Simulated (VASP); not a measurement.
# CrCoN2 (P6_3/mmc) in VASP: reference runs, part 2 of 2

VASP 6.6.1. Earlier steps stand in the parts before.

## (3) Single point, PBE, collinear spin, ferromagnetic start (atoms moved at random, drawn with an rms of 0.05 Å)

Contents of INCAR:

```
PREC = Accurate ; ENCUT = 520
EDIFF = 1E-7 ; ISMEAR = -1
SIGMA = 0.05 ; LREAL = False
LASPH = True ; NELM = 100
ALGO = Normal ; ISIF = 2
LWAVE = False ; LCHARG = True
ISPIN = 2 ; MAGMOM = 2 2 3 3 0 0 0 0
LORBIT = 11 ; LMAXMIX = 4
GGA = PE ; LELF = True
LVHAR = True ; NBANDS = 45
```

Contents of KPOINTS:

```
regular mesh
0
Gamma
  11 11 3
```

Contents of POSCAR:

```
CrCoN2
1.0
    2.7550963278      0.0000000000      0.0000000000
   -1.3775481639      2.3859834098      0.0000000000
    0.0000000000      0.0000000000      9.8795060000
Co Cr N
2 2 4
Direct
   -0.0252030000     -0.0259320000      0.4988850000
   -0.0139670000     -0.0215680000     -0.0000680000
    0.6605340000      0.3292440000      0.7480820000
    0.3398280000      0.6826770000      0.2503360000
    0.6592220000      0.3391740000      0.3769930000
    0.3323340000      0.6631170000      0.6216130000
    0.3271220000      0.6705520000      0.8745150000
    0.6849190000      0.3594890000      0.1285060000
```

Potentials or basis: VASP PAW PBE potentials, release 64 (Co, Cr_pv, N).

Run with:

```
$ cat potpaw_PBE.64/Co/POTCAR potpaw_PBE.64/Cr_pv/POTCAR potpaw_PBE.64/N/POTCAR > POTCAR
$ mpirun -np 1 vasp_std > vasp.out
```

OUTCAR:

```text
PREC = Accurate
   ENCUT = 520
   EDIFF = 1E-7
   ISMEAR = -1
   LREAL = False
   LASPH = True
   NELM = 100
   ISIF = 2
   ISPIN = 2
   LORBIT = 11
   GGA = PE

 ion  position               nearest neighbor table
   1  0.975  0.974  0.499-   5 1.94   6 1.95   6 2.00   5 2.02   5 2.03   6 2.04   4 2.89   3 2.90
                             4 2.91   3 2.94   3 2.96   4 2.98
   2  0.986  0.978  1.000-   8 1.95   7 1.98   7 2.00   7 2.06   8 2.07   8 2.10   4 2.92   4 2.92
                             3 2.93   3 2.96   3 2.97   4 2.99
   3  0.661  0.329  0.748-   7 2.01   6 2.01   6 2.02   7 2.02   6 2.03   7 2.04   1 2.90   2 2.93
                             1 2.94   1 2.96   2 2.96   2 2.97
   4  0.340  0.683  0.250-   8 1.97   8 2.00   5 2.00   8 2.01   5 2.02   5 2.05   1 2.89   1 2.91
                             2 2.92   2 2.92   1 2.98   2 2.99
   5  0.659  0.339  0.377-   1 1.94   4 2.00   4 2.02   1 2.02   1 2.03   4 2.05
   6  0.332  0.663  0.622-   1 1.95   1 2.00   3 2.01   3 2.02   3 2.03   1 2.04
   7  0.327  0.671  0.875-   2 1.98   2 2.00   3 2.01   3 2.02   3 2.04   2 2.06
   8  0.685  0.359  0.129-   2 1.95   4 1.97   4 2.00   4 2.01   2 2.07   2 2.10

  LATTYP: Found a hexagonal cell.
 ALAT       =     2.7550963278
[... 2447 lines left out ...]
  energy-cutoff  :      520.00
  volume of cell :       64.94
      direct lattice vectors                 reciprocal lattice vectors
     2.755096328  0.000000000  0.000000000     0.362963716  0.209557199  0.000000000
    -1.377548164  2.385983410  0.000000000     0.000000000  0.419114398  0.000000000
     0.000000000  0.000000000  9.879506000     0.000000000  0.000000000  0.101219636

 POSITION                                       TOTAL-FORCE (eV/Angst)
 -----------------------------------------------------------------------------------
      1.34383      2.32411      4.92874         0.096974      0.239583      0.018771
      1.36878      2.33452      9.87883        -0.040916      0.142020     -0.177197
      1.36629      0.78557      7.39068        -0.015449     -0.047961      0.108553
     -0.00416      1.62886      2.47320        -0.045143     -0.204524      0.349308
      1.34899      0.80926      3.72450         0.151684      0.015647     -0.411953
      0.00214      1.58219      6.14123        -0.155558      0.017454      0.547549
     -0.02247      1.59993      8.63978         0.117140      0.014880     -0.233488
      1.39180      0.85773      1.26958        -0.108733     -0.177100     -0.201543
 -----------------------------------------------------------------------------------
    total drift:                                0.000570      0.000376      0.000255

  FREE ENERGIE OF THE ION-ELECTRON SYSTEM (eV)
  ---------------------------------------------------
  free  energy   TOTEN  =       -66.4145679845 eV

  energy  without entropy=      -66.3654465374  energy(sigma->0) =      -66.39000726

 total charge

# of ion       s       p       d       tot
------------------------------------------
    1        0.391   0.600   7.471   8.461
    2        0.371   0.557   7.453   8.381
    3        0.319   6.398   4.306  11.023
    4        0.326   6.412   4.326  11.064
    5        1.244   2.464   0.000   3.708
    6        1.243   2.462   0.000   3.706
    7        1.243   2.452   0.000   3.694
    8        1.245   2.461   0.000   3.706
--------------------------------------------------
tot          6.382  23.806  23.556  53.743

 magnetization (x)

# of ion       s       p       d       tot
------------------------------------------
    1       -0.000  -0.000  -0.000  -0.000
    2       -0.000  -0.000  -0.000  -0.000
    3       -0.000  -0.000  -0.000  -0.000
    4       -0.000   0.000  -0.000  -0.000
    5       -0.000  -0.000   0.000  -0.000
    6        0.000   0.000   0.000   0.000
    7        0.000   0.000   0.000   0.000
    8       -0.000   0.000   0.000  -0.000
--------------------------------------------------
tot         -0.000   0.000  -0.001  -0.001
```

OSZICAR:

```text
N       E                     dE             d eps       ncg     rms          rms(c)
DAV:   1     0.707739812651E+03    0.70774E+03   -0.30199E+04 33680   0.171E+03
DAV:   2     0.908401800097E+01   -0.69866E+03   -0.64717E+03 33193   0.473E+02
DAV:   3    -0.774830660173E+02   -0.86567E+02   -0.79920E+02 35389   0.172E+02
[... 22 lines left out ...]
DAV:  26    -0.664145650844E+02   -0.81277E-05   -0.80930E-05 49293   0.697E-02    0.154E-02
DAV:  27    -0.664145670854E+02   -0.20011E-05   -0.20306E-05 48745   0.313E-02    0.666E-03
DAV:  28    -0.664145677044E+02   -0.61899E-06   -0.23123E-06 45444   0.109E-02    0.565E-03
DAV:  29    -0.664145679130E+02   -0.20861E-06   -0.16485E-06 26652   0.107E-02    0.232E-03
DAV:  30    -0.664145679845E+02   -0.71509E-07   -0.13804E-07 22351   0.279E-03
   1 F= -.66414568E+02 E0= -.66390007E+02  d E =-.491214E-01  mag=    -0.0006
```

Wall time 32 min (1 thread of Intel Xeon Platinum 8259CL at 2.50GHz (Skylake/Cascade Lake), shared host); peak memory 0.77 GiB.

Results:

- Free energy: -66.4146 eV
- Pressure: -2.4 GPa
- Largest force: 0.569 eV/Å
- Band gap on the k mesh: none (metal or under the smearing width)
- Net moment: 0.00 μB per cell
- Valence electrons inside the program's atomic spheres: Co 8.46, 8.38; Cr 11.02, 11.06; N 3.71, 3.69

Forces in eV/Å, atoms in the order of the input:
```
Co   0.097  0.240  0.019
Co  -0.041  0.142 -0.177
Cr  -0.015 -0.048  0.109
Cr  -0.045 -0.205  0.349
N    0.152  0.016 -0.412
N   -0.156  0.017  0.548
N    0.117  0.015 -0.233
N   -0.109 -0.177 -0.202
```

Caveat: the starting moments collapsed, and a magnetic state may lie lower.
